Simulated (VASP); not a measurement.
# Dynamics of ZnGaBiSe4 at finite temperature

Aim: follow ZnGaBiSe4 in time and read averages from the run. The cell is invented: it takes the structure of a Materials Project entry for ZnGa2Se4 (space group 82 there), with some of its atoms replaced by other elements, volume scaled by an estimate. It may not be a known or stable phase.

Main program and level: VASP 6.6.1; PBE; plane waves and PAW (Bi, Se, Ga, Zn); invented cell.

### 1. Starting point

It takes space group I-4 (No. 82, tetragonal). Conventional cell: a = 5.678 Å, b = 5.678 Å, c = 11.183 Å, α = 90.00°, β = 90.00°, γ = 90.00°. Nearest to Bi lie 4 Se at 2.47 Å. Nearest to Se lie 1 Bi at 2.47 Å and 1 Ga at 2.47 Å and 1 Zn at 2.52 Å. Nearest to Ga lie 4 Se at 2.47 Å. Nearest to Zn lie 4 Se at 2.52 Å. It derives from ZnGa2Se4. it takes the structure of a Materials Project entry for ZnGa2Se4 (space group 82 there), with some of its atoms replaced by other elements, volume scaled by an estimate. Farther neighbours and most contacts between anions are not listed.

Structure file:

```
Bi Se Ga Zn
1.0
    -2.83912    2.83912    5.59159
     2.83912   -2.83912    5.59159
     2.83912    2.83912   -5.59159
Bi Se Ga Zn
1 4 1 1
Cartesian
  0.0000 0.0000 0.0000
  -1.3784 1.5008 4.1133
  1.5008 1.3784 7.0698
  4.2176 1.3383 -1.4782
  1.3383 1.4607 1.4782
  2.8391 0.0000 2.7958
  0.0000 0.0000 5.5916
```

### 2. Relax the host

The later steps need the crystal at this functional's own lattice; a raised cutoff keeps the stress reliable while the cell changes.

The input, INCAR:

```
SYSTEM = ZnGaBiSe4
PREC = Accurate
ENCUT = 360
EDIFF = 1E-06
NELM = 120
ISMEAR = 0
SIGMA = 0.1
LREAL = .FALSE.
ALGO = Normal
GGA = PE
NBANDS = 29
LORBIT = 11
LWAVE = .FALSE.
LCHARG = .FALSE.
KPAR = 4
IBRION = 2
NSW = 40
ISIF = 3
EDIFFG = -0.02
POTIM = 0.4
```

The input, POSCAR:

```
ZnGaBiSe4
1.0
   -2.8391190000      2.8391190000      5.5915900000
    2.8391190000     -2.8391190000      5.5915900000
    2.8391190000      2.8391190000     -5.5915900000
Bi Se Ga Zn
1 4 1 1
Direct
    0.0000000000      0.0000000000      0.0000000000
    0.6321246200      0.1250571800      0.0215517100
    0.8749428200      0.8964945300      0.5070674400
    0.1035054700      0.6105729100      0.9784482900
    0.3894270900      0.3678753800      0.4929325600
    0.2500000000      0.7500000000      0.5000000000
    0.5000000000      0.5000000000      0.0000000000
```

The input, KPOINTS:

```
Automatic mesh
0
Gamma
5 5 5
0 0 0
```

PAW data sets: Bi, Se, Ga and Zn (PBE family, release 64).

On the command line:

```sh
> mpirun -np 4 vasp_std
```

The log of the run:

```text
[banner, memory and clock lines left out]
running    4 mpi-ranks, on    1 nodes
 distrk:  each k-point on    1 cores,    4 groups
 distr:  one band on    1 cores,    1 groups

 POSCAR found type information on POSCAR BiSeGaZn
 POSCAR found :  4 types and       7 ions
 LDA part: xc-table for (Slater+PW92), standard interpolation
 POSCAR, INCAR and KPOINTS ok, starting setup
 FFT: planning ... GRIDC
 FFT: planning ... GRID_SOFT
 FFT: planning ... GRID
 WAVECAR not read
 entering main loop
       N       E                     dE             d eps       ncg     rms          rms(c)
DAV:   1     0.230734241635E+03    0.23073E+03   -0.14672E+04  1218   0.103E+03
DAV:   2    -0.126543532184E+01   -0.23200E+03   -0.22431E+03  1459   0.235E+02
DAV:   3    -0.228427393357E+02   -0.21577E+02   -0.21261E+02  1542   0.760E+01
DAV:   4    -0.232698576489E+02   -0.42712E+00   -0.42577E+00  1491   0.114E+01
DAV:   5    -0.232777666186E+02   -0.79090E-02   -0.79067E-02  1530   0.148E+00    0.114E+01
DAV:   6    -0.222850009118E+02    0.99277E+00   -0.18810E+00  1878   0.286E+01    0.725E+00
DAV:   7    -0.222210977164E+02    0.63903E-01   -0.13549E+00  1398   0.561E+00    0.271E+00
DAV:   8    -0.222125324727E+02    0.85652E-02   -0.64440E-02  1378   0.128E+00    0.105E+00
DAV:   9    -0.222130663224E+02   -0.53385E-03   -0.15117E-02  1494   0.778E-01    0.180E-01
DAV:  10    -0.222131879562E+02   -0.12163E-03   -0.10869E-03  1562   0.284E-01    0.784E-02
DAV:  11    -0.222133322008E+02   -0.14424E-03   -0.23875E-04  1510   0.119E-01    0.265E-02
DAV:  12    -0.222133712461E+02   -0.39045E-04   -0.52183E-05  1573   0.625E-02    0.135E-02
DAV:  13    -0.222133783009E+02   -0.70547E-05   -0.11069E-05  1414   0.217E-02    0.430E-03
DAV:  14    -0.222133807756E+02   -0.24748E-05   -0.28137E-06  1325   0.108E-02    0.149E-03
DAV:  15    -0.222133809747E+02   -0.19910E-06   -0.28740E-07   875   0.497E-03
   1 F= -.22213381E+02 E0= -.22213359E+02  d E =-.222134E+02
 curvature:   0.00 expect dE= 0.000E+00 dE for cont linesearch  0.000E+00
 trial: gam= 0.00000 g(F)=  0.320E+01 g(S)=  0.395E+01 ort = 0.000E+00 (trialstep = 0.100E+01)
 search vector abs. value=  0.715E+01
 bond charge predicted
       N       E                     dE             d eps       ncg     rms          rms(c)
DAV:   1    -0.361000883783E+02   -0.13887E+02   -0.32350E+02  1424   0.217E+02    0.250E+01
DAV:   2    -0.270747507767E+02    0.90253E+01   -0.40977E+01  1420   0.561E+01    0.107E+01
DAV:   3    -0.250593207764E+02    0.20154E+01   -0.50992E+00  1511   0.174E+01    0.594E+00
DAV:   4    -0.245598654763E+02    0.49946E+00   -0.61604E-01  1419   0.445E+00    0.171E+00
DAV:   5    -0.245102129036E+02    0.49653E-01   -0.14596E-01  1690   0.355E+00    0.743E-01
DAV:   6    -0.245106775686E+02   -0.46466E-03   -0.16141E-02  1419   0.101E+00    0.421E-01
DAV:   7    -0.245113994567E+02   -0.72189E-03   -0.23840E-03  1697   0.493E-01    0.106E-01
DAV:   8    -0.245114824737E+02   -0.83017E-04   -0.70589E-04  1397   0.286E-01    0.399E-02
DAV:   9    -0.245115392642E+02   -0.56791E-04   -0.88562E-05  1509   0.483E-02    0.109E-02
DAV:  10    -0.245115547602E+02   -0.15496E-04   -0.14737E-05  1493   0.333E-02    0.564E-03
DAV:  11    -0.245115582864E+02   -0.35263E-05   -0.68589E-06  1398   0.264E-02    0.392E-03
DAV:  12    -0.245115583186E+02   -0.32134E-07   -0.71353E-07   874   0.797E-03
   2 F= -.24511558E+02 E0= -.24511558E+02  d E =-.229818E+01
[... from here on, the cycles between the ionic steps are left out ...]
   3 F= -.24660652E+02 E0= -.24660652E+02  d E =-.244727E+01
   4 F= -.24907341E+02 E0= -.24907341E+02  d E =-.246689E+00
   5 F= -.25076593E+02 E0= -.25076593E+02  d E =-.415941E+00
   6 F= -.25079413E+02 E0= -.25079413E+02  d E =-.418761E+00
   7 F= -.25120043E+02 E0= -.25120043E+02  d E =-.406304E-01
   8 F= -.25122671E+02 E0= -.25122671E+02  d E =-.432576E-01
   9 F= -.25137156E+02 E0= -.25137156E+02  d E =-.144855E-01
  10 F= -.25145499E+02 E0= -.25145499E+02  d E =-.228286E-01
  11 F= -.25145839E+02 E0= -.25145839E+02  d E =-.231683E-01
  12 F= -.25157577E+02 E0= -.25157577E+02  d E =-.117378E-01
  13 F= -.25164037E+02 E0= -.25164037E+02  d E =-.181986E-01
  14 F= -.25169138E+02 E0= -.25169138E+02  d E =-.510011E-02
  15 F= -.25169737E+02 E0= -.25169737E+02  d E =-.569930E-02
  16 F= -.25170569E+02 E0= -.25170569E+02  d E =-.832218E-03
  17 F= -.25170572E+02 E0= -.25170572E+02  d E =-.834829E-03
  18 F= -.25170572E+02 E0= -.25170572E+02  d E =-.835468E-03
 curvature:  -1.72 expect dE=-0.252E-03 dE for cont linesearch -0.246E-08
 trial: gam= 0.03545 g(F)=  0.106E-03 g(S)=  0.406E-04 ort =-0.189E-05 (trialstep = 0.207E+01)
 search vector abs. value=  0.150E-03
 bond charge predicted
       N       E                     dE             d eps       ncg     rms          rms(c)
DAV:   1    -0.251711722736E+02   -0.59955E-03   -0.25102E-02  1228   0.120E+00    0.165E-01
DAV:   2    -0.251708379215E+02    0.33435E-03   -0.26973E-03  1591   0.722E-01    0.643E-02
DAV:   3    -0.251707775433E+02    0.60378E-04   -0.20506E-04  1323   0.759E-02    0.307E-02
DAV:   4    -0.251707561227E+02    0.21421E-04   -0.24424E-05  1395   0.284E-02    0.108E-02
DAV:   5    -0.251707547250E+02    0.13977E-05   -0.50389E-06  1428   0.280E-02    0.476E-03
DAV:   6    -0.251707549911E+02   -0.26609E-06   -0.13465E-06   861   0.942E-03
  19 F= -.25170755E+02 E0= -.25170755E+02  d E =-.182771E-03
 trial-energy change:   -0.000183  1 .order   -0.000182   -0.000303   -0.000060
 step:   2.5823(harm=  2.5823)  dis= 0.00180  next Energy=   -25.170762 (dE=-0.189E-03)
 reached required accuracy - stopping structural energy minimisation
```

Run time: 4.2 min. Hardware: 4 MPI ranks of Intel Xeon 6975P-C (Granite Rapids), shared host; peak memory 1.6 GiB.

Lines that name or quote the potential files are left out of all logs, and their timing lines are given in words.

OUTCAR, selected parts (step 2):

```text
ion  position               nearest neighbor table
   1  0.000  0.000  0.000-   2 2.47   4 2.47   5 2.47   3 2.47
   2  0.632  0.125  0.022-   1 2.47   6 2.47   7 2.52
   3  0.875  0.896  0.507-   1 2.47   6 2.47   7 2.52
   4  0.104  0.611  0.978-   1 2.47   6 2.47   7 2.52
   5  0.389  0.368  0.493-   1 2.47   6 2.47   7 2.52
   6  0.250  0.750  0.500-   4 2.47   3 2.47   5 2.47   2 2.47
   7  0.500  0.500  0.000-   2 2.52   5 2.52   4 2.52   3 2.52

  LATTYP: Found a body centered tetragonal cell.
 ALAT       =     5.6782380000
 C/A-ratio  =     1.9694806734

 Subroutine GETGRP returns: Found  4 space group operations
 (whereof  4 operations were pure point group operations)

The static configuration has the point symmetry S_4 .

 Found     21 irreducible k-points:

   k-points           NKPTS =     21   k-points in BZ     NKDIM =     21   number of bands    NBANDS=     29

   dimension x,y,z NGX =    48 NGY =   48 NGZ =   48
   dimension x,y,z NGXF=    96 NGYF=   96 NGZF=   96

   ENCUT  =  360.0 eV  26.46 Ry    5.14 a.u.  10.65 10.65 10.65*2*pi/ulx,y,z

   NELECT =      44.0000    total number of electrons

 k-points in reciprocal lattice and weights: Automatic mesh
   0.00000000  0.00000000  0.00000000       0.008
   0.20000000  0.00000000 -0.00000000       0.064
   0.40000000  0.00000000  0.00000000       0.064
   0.20000000  0.20000000 -0.00000000       0.064
   0.40000000  0.20000000 -0.00000000       0.064
  -0.40000000 -0.20000000 -0.40000000       0.064
  -0.40000000  0.20000000  0.00000000       0.064
   0.40000000 -0.20000000 -0.20000000       0.064
  -0.20000000  0.20000000  0.00000000       0.032
[...]
-0.40000000  0.40000000  0.40000000       0.032
  -0.40000000 -0.40000000  0.40000000       0.016

 average (electrostatic) potential at core
       1 -65.7930       2 -56.0323       3 -56.0323       4 -56.0323       5 -56.0323
       6 -15.7448       7 -37.1607

 E-fermi :   2.1995

 k-point     1 :       0.0000    0.0000    0.0000
  band No.  band energies     occupation
    ...
     18      -0.6883      2.00000
     19       0.7071      2.00000
     20       0.8762      2.00000
     21       1.0584      2.00000
     22       1.0584      2.00000
     23       3.1270      0.00000
     24       3.7010      0.00000
     25       4.4571      0.00000
     26       4.4571      0.00000
     27       5.9155      0.00000
    ...

 k-point     2 :       0.2000    0.0000   -0.0000
  band No.  band energies     occupation
    ...
     18      -0.2869      2.00000
     19       0.1889      2.00000
     20       0.8074      2.00000
     21       0.9298      2.00000
     22       1.4337      2.00000
     23       3.3612      0.00000
     24       3.8798      0.00000
     25       4.2039      0.00000
     26       4.4464      0.00000
     27       5.7239      0.00000
    ...

 k-point     3 :       0.4000    0.0000    0.0000
  band No.  band energies     occupation
    ...
     18      -0.2357      2.00000
     19      -0.0862      2.00000
     20       0.4389      2.00000
     21       0.8776      2.00000
     22       1.6553      2.00000
     23       3.7289      0.00000
     24       3.8970      0.00000
     25       4.1704      0.00000
     26       4.7105      0.00000
     27       5.5129      0.00000
    ...

  Total       -0.0359607     -0.0359607     -0.0641549      0.0000000      0.0000000     -0.0000000
  in kB       -0.2777229     -0.2777229     -0.4954662      0.0000000      0.0000000     -0.0000000
  external PRESSURE =      -0.3503040 kB  Pullay stress =       0.0000000 kB

  energy-cutoff  :      360.00
  volume of cell :      207.46
      direct lattice vectors                 reciprocal lattice vectors
    -3.075794446  3.075794438  5.482162920    -0.000000000  0.162559628  0.091204878
     3.075794446 -3.075794438  5.482162920     0.162559628  0.000000000  0.091204878
     3.075794438  3.075794446 -5.482162920     0.162559628  0.162559628  0.000000000

 POSITION                                       TOTAL-FORCE (eV/Angst)
 -----------------------------------------------------------------------------------
      0.00000      0.00000      0.00000         0.000000      0.000000     -0.000000
      1.67254      4.43445     -1.56095        -0.004130     -0.013789      0.008559
      1.35866      1.40325      7.04311        -0.013789      0.004130     -0.008559
      1.40325     -1.35866      3.92121         0.004130      0.013789      0.008559
      1.71714      1.67254      1.56095         0.013789     -0.004130     -0.008559
      3.07579      0.00000      2.74108         0.000000      0.000000     -0.000000
      0.00000      0.00000      5.48216         0.000000      0.000000     -0.000000
 -----------------------------------------------------------------------------------
    total drift:                               -0.000021     -0.000021     -0.000021

  FREE ENERGIE OF THE ION-ELECTRON SYSTEM (eV)
  ---------------------------------------------------
  free  energy   TOTEN  =       -25.1707549911 eV

  energy  without entropy=      -25.1707549911  energy(sigma->0) =      -25.17075499

 reached required accuracy - stopping structural energy minimisation

 total charge
# of ion       s       p       d       tot
------------------------------------------
    1        1.834   1.531   0.097   3.461
    2        1.469   2.328   0.022   3.819
    3        1.469   2.328   0.022   3.819
    4        1.469   2.328   0.022   3.819
    5        1.469   2.328   0.022   3.819
    6        1.045   1.069   0.167   2.281
    7        0.527   0.406   9.771  10.704
--------------------------------------------------
tot          9.283  12.318  10.121  31.722

[... 3 further parts left out ...]
```

The gap is read on the k-mesh alone, so it is an upper bound where the band edges lie off the mesh. After so large a change of volume the plane waves of the start cell no longer fit, so the final stress carries a basis-set error. The data sets Bi and Ga keep the semicore shell frozen, which is cheaper and a little less accurate. The run keeps the 4 symmetry operations of its start, so it cannot find a distortion of lower symmetry.

Step by step:

| step | energy less that of the first step (eV) | largest force (eV/Å) | pressure (GPa) | volume (Å³) |
| --- | --- | --- | --- | --- |
| 1 | 0.0000 | 4.5558 | 13.72 | 180.29 |
| 2 | -2.2982 | 0.8613 | -4.23 | 230.34 |
| 3 | -2.4473 | 1.1190 | -1.95 | 217.85 |
| 4 | -2.6940 | 0.8118 | -1.07 | 211.43 |
| 5 | -2.8632 | 0.2557 | 1.39 | 199.74 |
| 6 | -2.8660 | 0.2848 | 1.04 | 201.08 |
| 7 | -2.9067 | 0.1130 | 0.01 | 204.77 |
| 8 | -2.9093 | 0.1430 | -0.33 | 206.04 |
| 9 | -2.9238 | 0.1212 | -0.07 | 205.29 |
| 10 | -2.9321 | 0.1590 | 0.23 | 204.30 |
| 11 | -2.9325 | 0.1777 | 0.29 | 204.05 |
| 12 | -2.9442 | 0.1542 | 0.00 | 205.73 |
| 13 | -2.9507 | 0.1390 | -0.33 | 207.67 |
| 14 | -2.9558 | 0.0312 | 0.35 | 205.82 |
| 15 | -2.9564 | 0.0198 | 0.17 | 206.28 |
| 16 | -2.9572 | 0.0286 | 0.01 | 207.23 |
| 17 | -2.9572 | 0.0252 | 0.04 | 207.15 |
| 18 | -2.9572 | 0.0262 | 0.03 | 207.17 |
| 19 | -2.9574 | 0.0167 | -0.04 | 207.46 |

| conventional cell, symmetrised | before | after | change |
| --- | --- | --- | --- |
| a (Å) | 5.678 | 6.152 | +8.3 % |
| b (Å) | 5.678 | 6.152 | +8.3 % |
| c (Å) | 11.183 | 10.964 | -2.0 % |
| volume (Å³/atom) | 25.76 | 29.64 | +15.1 % |

The atoms that moved most (Å, as changes of fractional coordinates times the final cell):

| atom | dx | dy | dz | length |
| --- | --- | --- | --- | --- |
| Se2 | 0.090 | -0.267 | -0.112 | 0.303 |
| Se3 | -0.267 | -0.090 | 0.112 | 0.303 |
| Se4 | -0.090 | 0.267 | -0.112 | 0.303 |
| Se5 | 0.267 | 0.090 | 0.112 | 0.303 |

The relaxed structure:

```cif
data_structure
_symmetry_space_group_name_H-M 'P 1'
_symmetry_Int_Tables_number 1
_cell_length_a 6.9982
_cell_length_b 6.9982
_cell_length_c 6.9982
_cell_angle_alpha 127.855
_cell_angle_beta 127.855
_cell_angle_gamma 76.861
_cell_volume 207.46
loop_
_atom_site_label
_atom_site_type_symbol
_atom_site_fract_x
_atom_site_fract_y
_atom_site_fract_z
_atom_site_occupancy
Bi1 Bi 0.00000 0.00000 0.00000 1
Se2 Se 0.57850 0.12952 0.99275 1
Se3 Se 0.87048 0.86323 0.44898 1
Se4 Se 0.13677 0.58575 0.00725 1
Se5 Se 0.41425 0.42150 0.55102 1
Ga6 Ga 0.25000 0.75000 0.50000 1
Zn7 Zn 0.50000 0.50000 0.00000 1
```

Numbers from this step:

```
electronic cycles              : 150
electrons                      : 44
free energy (TOTEN)            : -25.17 eV
Fermi energy                   : 2.200 eV
metallic                       : no
gap on the k-mesh              : 1.121 eV
least direct gap on the k-mesh : 1.783 eV
```

The run ended after 19 ionic steps, 2.957 eV below its first step, once forces and stress met EDIFFG = -0.02.

(Continued in part 2 of 3.)

[Lines on the potential files, build, host, timing and source positions are cut from VASP's logs without a mark.]

[Logs are printed without paths, hosts, clocks, repeated set-up lines and the standing remarks that a program may print on its own settings, such as how far it seeks lower states.]

[Hosts, paths, dates, database ids (printed as entryN), source tags and the programs' standing remarks are cut or masked in the printed files.]

[Runs that stopped without an error message from VASP are left out.]
